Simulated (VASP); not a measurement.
# GaN: NMR shieldings, part 4 of 5

Wanted: the shieldings and field gradients at the nuclei of GaN. The cell is of the zinc-blende type, one of the forms listed for this formula. The start is a computed cell from the Materials Project.

VASP 6.6.1, plane waves and PAW; the level of theory is named at each step.

So far. Step 2 (Ground state): The cell has a gap of 1.72 eV on this mesh and a pressure of +5.0 GPa, which holds the misfit of the given cell and coordinates with this functional, and any error of cutoff, mesh and data sets. Spin-orbit coupling is left out, which can shift or reorder these edges. Step 4 (Another functional): Against the first run the largest change is -37.1 ppm, on Ga1.

### Step 5. Cell stretched

This step: chemical shifts by linear response (GIPAW), PBE; plane waves and PAW (Ga_d, N) (VASP 6.6.1).

A changed volume shows how shieldings follow the bond lengths.

Input file INCAR:

```
SYSTEM = GaN
PREC = Accurate
ENCUT = 560
EDIFF = 1E-09
NELM = 100
ISMEAR = 0
SIGMA = 0.01
LREAL = .FALSE.
ALGO = Normal
GGA = PE
NBANDS = 15
LWAVE = .FALSE.
LCHARG = .FALSE.
KPAR = 2
LCHIMAG = .TRUE.
LEFG = .TRUE.
DQ = 0.001
ICHIBARE = 1
LNMR_SYM_RED = .TRUE.
```

Input file POSCAR:

```
GaN
1.0
    0.0000000000      2.2831553320      2.2831553320
    2.2831553320      0.0000000000      2.2831553320
    2.2831553320      2.2831553320      0.0000000000
Ga N
1 1
Direct
    0.0000000000      0.0000000000      0.0000000000
    0.2500000000      0.2500000000      0.2500000000
```

Input file KPOINTS:

```
Automatic mesh
0
Gamma
16 16 16
0 0 0
```

The projector-augmented-wave data sets are Ga_d and N (PBE family, release 64).

Started as:

```console
$ mpirun -np 2 vasp_std
```

What it wrote:

```text
[... set-up lines as in an earlier step ...]
 entering main loop
       N       E                     dE             d eps       ncg     rms          rms(c)
DAV:   1     0.874175369886E+02    0.87418E+02   -0.99112E+03  4834   0.220E+03
DAV:   2    -0.735341718755E+01   -0.94771E+02   -0.88647E+02  4973   0.350E+02
DAV:   3    -0.140035477945E+02   -0.66501E+01   -0.66187E+01  4889   0.795E+01
DAV:   4    -0.140913526150E+02   -0.87805E-01   -0.87784E-01  5620   0.994E+00
DAV:   5    -0.140925126294E+02   -0.11600E-02   -0.11600E-02  5094   0.102E+00    0.758E+00
DAV:   6    -0.121513836524E+02    0.19411E+01   -0.52361E+00  6554   0.413E+01    0.268E+00
DAV:   7    -0.121566518467E+02   -0.52682E-02   -0.31134E-01  4826   0.721E+00    0.174E+00
DAV:   8    -0.121532314144E+02    0.34204E-02   -0.68350E-02  4847   0.350E+00    0.848E-01
DAV:   9    -0.121484221961E+02    0.48092E-02   -0.15872E-02  6638   0.284E+00    0.221E-01
DAV:  10    -0.121488188309E+02   -0.39663E-03   -0.15029E-03  4897   0.541E-01    0.118E-01
DAV:  11    -0.121487415066E+02    0.77324E-04   -0.25744E-04  6392   0.277E-01    0.634E-03
DAV:  12    -0.121487473970E+02   -0.58903E-05   -0.27624E-05  4990   0.575E-02    0.630E-03
DAV:  13    -0.121487472971E+02    0.99879E-07   -0.98919E-07  5659   0.100E-02    0.158E-03
DAV:  14    -0.121487472426E+02    0.54477E-07   -0.50513E-08  5627   0.238E-03    0.731E-04
DAV:  15    -0.121487472457E+02   -0.31446E-08   -0.32265E-09  5328   0.522E-04    0.318E-04
DAV:  16    -0.121487472533E+02   -0.75784E-08   -0.85025E-11  3344   0.230E-04    0.493E-05
DAV:  17    -0.121487472552E+02   -0.18731E-08   -0.51250E-11  2910   0.836E-05    0.147E-05
DAV:  18    -0.121487472551E+02    0.79126E-10   -0.13169E-11  2770   0.360E-05
ion   1
     0.0000000    -0.0000000     0.0000000    -0.0000000    -0.0000000     0.0000000
     0.0000481    -0.0000000     0.0000000    -0.0000000    -0.0000000     0.0000000
     0.0000628    -0.0000000     0.0000000    -0.0000000    -0.0000000     0.0000000
     0.0000820    -0.0000000     0.0000000    -0.0000000    -0.0000000     0.0000000
     0.0001070    -0.0000000     0.0000000    -0.0000000    -0.0000000     0.0000000

     0.0000000     0.0000000    -0.0000000    -0.0000000    -0.0000000     0.0000000
     0.0000481     0.0000000    -0.0000000    -0.0000000    -0.0000000     0.0000000
     0.0000628     0.0000000    -0.0000000    -0.0000000    -0.0000000     0.0000000
     0.0000820     0.0000000    -0.0000000    -0.0000000    -0.0000000     0.0000000
     0.0001070     0.0000000    -0.0000000    -0.0000000    -0.0000000     0.0000000

ion   2
     0.0000000    -0.0000000    -0.0000000    -0.0000000    -0.0000000     0.0000000
     0.0000281    -0.0000000    -0.0000000    -0.0000000    -0.0000000     0.0000000
     0.0000381    -0.0000000    -0.0000000    -0.0000000    -0.0000000     0.0000000
     0.0000517    -0.0000000    -0.0000000    -0.0000000    -0.0000000     0.0000000
     0.0000701    -0.0000000    -0.0000000    -0.0000000    -0.0000000     0.0000000

     0.0000000    -0.0000000    -0.0000000    -0.0000000    -0.0000000     0.0000000
     0.0000281    -0.0000000    -0.0000000    -0.0000000    -0.0000000     0.0000000
     0.0000381    -0.0000000    -0.0000000    -0.0000000    -0.0000000     0.0000000
     0.0000517    -0.0000000    -0.0000000    -0.0000000    -0.0000000     0.0000000
     0.0000701    -0.0000000    -0.0000000    -0.0000000    -0.0000000     0.0000000

   1 F= -.12148747E+02 E0= -.12148747E+02  d E =-.131947E-64
DAV:   1    -0.902819913369E+02   -0.90282E+02    0.00000E+00     0   0.000E+00
DAV:   2    -0.902819913369E+02    0.00000E+00    0.00000E+00     0   0.000E+00
BDIR= 1  IDIR= 2  IQ= -1
DAV:   1    -0.180559145290E+03   -0.18056E+03   -0.13855E-02  6068   0.980E-01
DAV:   2    -0.180559201454E+03   -0.56164E-04   -0.56164E-04  4399   0.216E-01
DAV:   3    -0.180559202394E+03   -0.94051E-06   -0.94049E-06  7032   0.254E-02
DAV:   4    -0.180559202396E+03   -0.15311E-08   -0.15580E-08  4854   0.989E-04
DAV:   5    -0.180559202396E+03   -0.31662E-10   -0.17184E-10  5048   0.108E-04
       N       E                     dE             d eps       ncg     rms
RMM:   1    -0.288205271951E+02   -0.28821E+02   -0.20351E+02  5288   0.182E+02
RMM:   2    -0.372915333605E+02   -0.84710E+01   -0.32870E+01  8992   0.304E+01
RMM:   3    -0.387124306954E+02   -0.14209E+01   -0.69270E+00  9226   0.875E+00
RMM:   4    -0.388555597486E+02   -0.14313E+00   -0.39335E-01  9176   0.201E+00
RMM:   5    -0.388692470694E+02   -0.13687E-01   -0.55277E-02  9387   0.669E-01
RMM:   6    -0.388710184404E+02   -0.17714E-02   -0.48045E-03  9271   0.182E-01
RMM:   7    -0.388711931762E+02   -0.17474E-03   -0.76408E-04  9419   0.599E-02
RMM:   8    -0.388712135353E+02   -0.20359E-04   -0.45750E-05  9294   0.175E-02
RMM:   9    -0.388712156131E+02   -0.20778E-05   -0.88498E-06  9345   0.593E-03
RMM:  10    -0.388712158783E+02   -0.26519E-06   -0.61254E-07  8937   0.194E-03
RMM:  11    -0.388712159081E+02   -0.29816E-07   -0.12337E-07  8238   0.678E-04
RMM:  12    -0.388712159123E+02   -0.42264E-08   -0.85548E-09  7254   0.251E-04
RMM:  13    -0.388712159128E+02   -0.47735E-09   -0.19475E-09  6457   0.107E-04
BDIR= 1  IDIR= 2  IQ=  0
DAV:   1    -0.180563996010E+03   -0.18056E+03   -0.32794E-12  2602   0.217E-05
DAV:   2    -0.180563996010E+03    0.20464E-11   -0.13542E-12  2630   0.978E-06
       N       E                     dE             d eps       ncg     rms
RMM:   1    -0.288261252888E+02   -0.28826E+02   -0.20349E+02  5291   0.182E+02
RMM:   2    -0.373210985797E+02   -0.84950E+01   -0.33007E+01  8899   0.304E+01
RMM:   3    -0.387458519701E+02   -0.14248E+01   -0.69280E+00  9197   0.874E+00
RMM:   4    -0.388900494043E+02   -0.14420E+00   -0.39635E-01  9178   0.201E+00
RMM:   5    -0.389037321191E+02   -0.13683E-01   -0.55114E-02  9299   0.664E-01
RMM:   6    -0.389055066052E+02   -0.17745E-02   -0.48691E-03  9193   0.181E-01
RMM:   7    -0.389056789434E+02   -0.17234E-03   -0.71015E-04  9305   0.593E-02
RMM:   8    -0.389056994922E+02   -0.20549E-04   -0.46638E-05  9040   0.174E-02
RMM:   9    -0.389057016728E+02   -0.21805E-05   -0.97385E-06  8955   0.595E-03
RMM:  10    -0.389057019618E+02   -0.28903E-06   -0.61194E-07  8537   0.195E-03
RMM:  11    -0.389057019915E+02   -0.29682E-07   -0.12221E-07  7928   0.674E-04
RMM:  12    -0.389057019956E+02   -0.41437E-08   -0.84250E-09  7069   0.250E-04
RMM:  13    -0.389057019961E+02   -0.47235E-09   -0.19393E-09  6330   0.107E-04
BDIR= 1  IDIR= 2  IQ=  1
DAV:   1    -0.180568984040E+03   -0.18057E+03   -0.13847E-02  6076   0.980E-01
DAV:   2    -0.180569040327E+03   -0.56287E-04   -0.56287E-04  4406   0.216E-01
[...]
BDIR= 3  IDIR= 1  IQ=  0
DAV:   1    -0.180563996010E+03   -0.18056E+03   -0.33045E-12  2602   0.217E-05
DAV:   2    -0.180563996010E+03    0.13785E-10   -0.12155E-12  2630   0.978E-06
       N       E                     dE             d eps       ncg     rms
RMM:   1    -0.309593387208E+02   -0.30959E+02   -0.26816E+02  5565   0.196E+02
RMM:   2    -0.455944732225E+02   -0.14635E+02   -0.68900E+01  9119   0.341E+01
RMM:   3    -0.481494813002E+02   -0.25550E+01   -0.10223E+01  9192   0.956E+00
RMM:   4    -0.483539762735E+02   -0.20449E+00   -0.58430E-01  9212   0.248E+00
RMM:   5    -0.483752798950E+02   -0.21304E-01   -0.81533E-02  9299   0.785E-01
RMM:   6    -0.483778891964E+02   -0.26093E-02   -0.68869E-03  9254   0.227E-01
RMM:   7    -0.483781936385E+02   -0.30444E-03   -0.10238E-03  9351   0.728E-02
RMM:   8    -0.483782315822E+02   -0.37944E-04   -0.10004E-04  9277   0.234E-02
RMM:   9    -0.483782365950E+02   -0.50127E-05   -0.23361E-05  9227   0.805E-03
RMM:  10    -0.483782371318E+02   -0.53681E-06   -0.10376E-06  8981   0.262E-03
RMM:  11    -0.483782371800E+02   -0.48184E-07   -0.19757E-07  8353   0.931E-04
RMM:  12    -0.483782371852E+02   -0.52523E-08   -0.93480E-09  7678   0.329E-04
RMM:  13    -0.483782371858E+02   -0.52719E-09   -0.21159E-09  6835   0.135E-04
BDIR= 3  IDIR= 1  IQ=  1
DAV:   1    -0.180579656443E+03   -0.18058E+03   -0.13322E-02  6254   0.982E-01
DAV:   2    -0.180579708583E+03   -0.52140E-04   -0.52140E-04  4630   0.210E-01
DAV:   3    -0.180579709275E+03   -0.69204E-06   -0.69202E-06  6934   0.224E-02
DAV:   4    -0.180579709277E+03   -0.18466E-08   -0.18429E-08  4875   0.112E-03
DAV:   5    -0.180579709277E+03   -0.16200E-11   -0.25253E-10  5025   0.135E-04
       N       E                     dE             d eps       ncg     rms
RMM:   1    -0.309656127033E+02   -0.30966E+02   -0.26806E+02  5567   0.196E+02
RMM:   2    -0.456019699463E+02   -0.14636E+02   -0.68896E+01  9144   0.341E+01
RMM:   3    -0.481539867222E+02   -0.25520E+01   -0.10209E+01  9226   0.957E+00
RMM:   4    -0.483576652819E+02   -0.20368E+00   -0.58124E-01  9241   0.249E+00
RMM:   5    -0.483789904978E+02   -0.21325E-01   -0.81941E-02  9346   0.786E-01
RMM:   6    -0.483816113205E+02   -0.26208E-02   -0.68872E-03  9294   0.227E-01
RMM:   7    -0.483819152528E+02   -0.30393E-03   -0.10316E-03  9397   0.728E-02
RMM:   8    -0.483819528181E+02   -0.37565E-04   -0.98975E-05  9345   0.234E-02
RMM:   9    -0.483819578518E+02   -0.50337E-05   -0.22771E-05  9356   0.802E-03
RMM:  10    -0.483819583551E+02   -0.50330E-06   -0.10853E-06  9160   0.265E-03
RMM:  11    -0.483819584121E+02   -0.56996E-07   -0.24792E-07  8548   0.955E-04
RMM:  12    -0.483819584191E+02   -0.70695E-08   -0.15040E-08  7844   0.335E-04
RMM:  13    -0.483819584198E+02   -0.70609E-09   -0.19655E-09  6954   0.135E-04
BDIR= 3  IDIR= 2  IQ= -1
DAV:   1    -0.180559145290E+03   -0.18056E+03   -0.13855E-02  6068   0.980E-01
DAV:   2    -0.180559201454E+03   -0.56164E-04   -0.56164E-04  4399   0.216E-01
DAV:   3    -0.180559202394E+03   -0.94052E-06   -0.94049E-06  7032   0.254E-02
DAV:   4    -0.180559202396E+03   -0.15332E-08   -0.15580E-08  4854   0.989E-04
DAV:   5    -0.180559202396E+03   -0.26290E-10   -0.17214E-10  5048   0.108E-04
       N       E                     dE             d eps       ncg     rms
RMM:   1    -0.305787345973E+02   -0.30579E+02   -0.25333E+02  5131   0.199E+02
RMM:   2    -0.449213616388E+02   -0.14343E+02   -0.66700E+01  9110   0.341E+01
RMM:   3    -0.471431583384E+02   -0.22218E+01   -0.89647E+00  9202   0.949E+00
RMM:   4    -0.473442362951E+02   -0.20108E+00   -0.56997E-01  9208   0.246E+00
RMM:   5    -0.473654038818E+02   -0.21168E-01   -0.75831E-02  9337   0.777E-01
RMM:   6    -0.473677280894E+02   -0.23242E-02   -0.66244E-03  9257   0.222E-01
RMM:   7    -0.473679982470E+02   -0.27016E-03   -0.87714E-04  9381   0.708E-02
RMM:   8    -0.473680300765E+02   -0.31829E-04   -0.89633E-05  9324   0.221E-02
RMM:   9    -0.473680342788E+02   -0.42023E-05   -0.15799E-05  9317   0.751E-03
RMM:  10    -0.473680347240E+02   -0.44520E-06   -0.11165E-06  9120   0.255E-03
RMM:  11    -0.473680347807E+02   -0.56717E-07   -0.21826E-07  8553   0.929E-04
RMM:  12    -0.473680347876E+02   -0.68824E-08   -0.17394E-08  7853   0.340E-04
RMM:  13    -0.473680347885E+02   -0.90066E-09   -0.25477E-09  7044   0.138E-04
BDIR= 3  IDIR= 2  IQ=  0
DAV:   1    -0.180563996010E+03   -0.18056E+03   -0.33782E-12  2602   0.217E-05
DAV:   2    -0.180563996010E+03    0.23960E-10   -0.12785E-12  2630   0.978E-06
       N       E                     dE             d eps       ncg     rms
RMM:   1    -0.305562735937E+02   -0.30556E+02   -0.25345E+02  5128   0.199E+02
RMM:   2    -0.448394792666E+02   -0.14283E+02   -0.66294E+01  9076   0.341E+01
RMM:   3    -0.470520339847E+02   -0.22126E+01   -0.90209E+00  9168   0.950E+00
RMM:   4    -0.472565645740E+02   -0.20453E+00   -0.57293E-01  9192   0.246E+00
RMM:   5    -0.472778089840E+02   -0.21244E-01   -0.75405E-02  9282   0.774E-01
RMM:   6    -0.472801166887E+02   -0.23077E-02   -0.66270E-03  9216   0.222E-01
RMM:   7    -0.472803878951E+02   -0.27121E-03   -0.86319E-04  9314   0.702E-02
RMM:   8    -0.472804200021E+02   -0.32107E-04   -0.89815E-05  9215   0.219E-02
RMM:   9    -0.472804241341E+02   -0.41320E-05   -0.15583E-05  9159   0.745E-03
RMM:  10    -0.472804245790E+02   -0.44487E-06   -0.10944E-06  8914   0.253E-03
RMM:  11    -0.472804246305E+02   -0.51489E-07   -0.19529E-07  8352   0.919E-04
RMM:  12    -0.472804246361E+02   -0.56574E-08   -0.11784E-08  7673   0.334E-04
RMM:  13    -0.472804246369E+02   -0.73048E-09   -0.27546E-09  6897   0.139E-04
BDIR= 3  IDIR= 2  IQ=  1
DAV:   1    -0.180568984040E+03   -0.18057E+03   -0.13847E-02  6076   0.980E-01
DAV:   2    -0.180569040327E+03   -0.56287E-04   -0.56287E-04  4406   0.216E-01
DAV:   3    -0.180569041247E+03   -0.91984E-06   -0.91985E-06  7043   0.252E-02
DAV:   4    -0.180569041248E+03   -0.14649E-08   -0.14749E-08  4903   0.958E-04
DAV:   5    -0.180569041248E+03   -0.27342E-10   -0.16175E-10  5015   0.101E-04
       N       E                     dE             d eps       ncg     rms
RMM:   1    -0.305346026346E+02   -0.30535E+02   -0.25358E+02  5128   0.199E+02
RMM:   2    -0.447660313046E+02   -0.14231E+02   -0.65975E+01  9112   0.340E+01
RMM:   3    -0.469649301637E+02   -0.21989E+01   -0.89673E+00  9202   0.949E+00
RMM:   4    -0.471687609663E+02   -0.20383E+00   -0.57629E-01  9214   0.246E+00
RMM:   5    -0.471895521181E+02   -0.20791E-01   -0.72054E-02  9336   0.771E-01
RMM:   6    -0.471918432571E+02   -0.22911E-02   -0.69007E-03  9267   0.222E-01
RMM:   7    -0.471921066667E+02   -0.26341E-03   -0.80286E-04  9380   0.695E-02
RMM:   8    -0.471921363180E+02   -0.29651E-04   -0.86026E-05  9326   0.217E-02
RMM:   9    -0.471921401472E+02   -0.38292E-05   -0.14393E-05  9308   0.735E-03
RMM:  10    -0.471921405836E+02   -0.43639E-06   -0.11447E-06  9123   0.253E-03
RMM:  11    -0.471921406375E+02   -0.53965E-07   -0.20395E-07  8542   0.918E-04
RMM:  12    -0.471921406434E+02   -0.58731E-08   -0.12815E-08  7858   0.334E-04
RMM:  13    -0.471921406441E+02   -0.65371E-09   -0.23844E-09  7039   0.136E-04
       N       E                     dE             d eps       ncg     rms
RLQ:   1    -0.251281162998E+01   -0.25128E+01   -0.54279E+01  6234   0.834E+01
RLQ:   2    -0.256555664379E+01   -0.52745E-01   -0.26695E-01  8511   0.307E+00
RLQ:   3    -0.257590167709E+01   -0.10345E-01   -0.30729E-02  8531   0.744E-01
RLQ:   4    -0.257697786023E+01   -0.10762E-02   -0.35372E-03  8553   0.225E-01
RLQ:   5    -0.257709679130E+01   -0.11893E-03   -0.35125E-04  8607   0.751E-02
RLQ:   6    -0.257711063563E+01   -0.13844E-04   -0.63259E-05  8612   0.272E-02
RLQ:   7    -0.257711234921E+01   -0.17136E-05   -0.38654E-06  8542   0.934E-03
RLQ:   8    -0.257711248789E+01   -0.13868E-06   -0.62996E-07  8013   0.349E-03
RLQ:   9    -0.257711250755E+01   -0.19656E-07   -0.58866E-08  7130   0.125E-03
RLQ:  10    -0.257711250977E+01   -0.22225E-08   -0.10713E-08  6462   0.495E-04
RLQ:  11    -0.257711251017E+01   -0.39790E-09   -0.13270E-09  5637   0.202E-04
```

Wall time 27 min (2 MPI ranks of AMD EPYC 7R43, shared host); peak memory 0.83 GiB.

(Continued in part 5 of 5.)

[Lines on the potential files, build, host, timing and source positions are cut from VASP's logs without a mark.]

[Logs are printed without paths, hosts, clocks, repeated set-up lines and the standing remarks that a program may print on its own settings, such as how far it seeks lower states.]

[Hosts, paths, dates, database ids (printed as entryN), source tags and the programs' standing remarks are cut or masked in the printed files.]
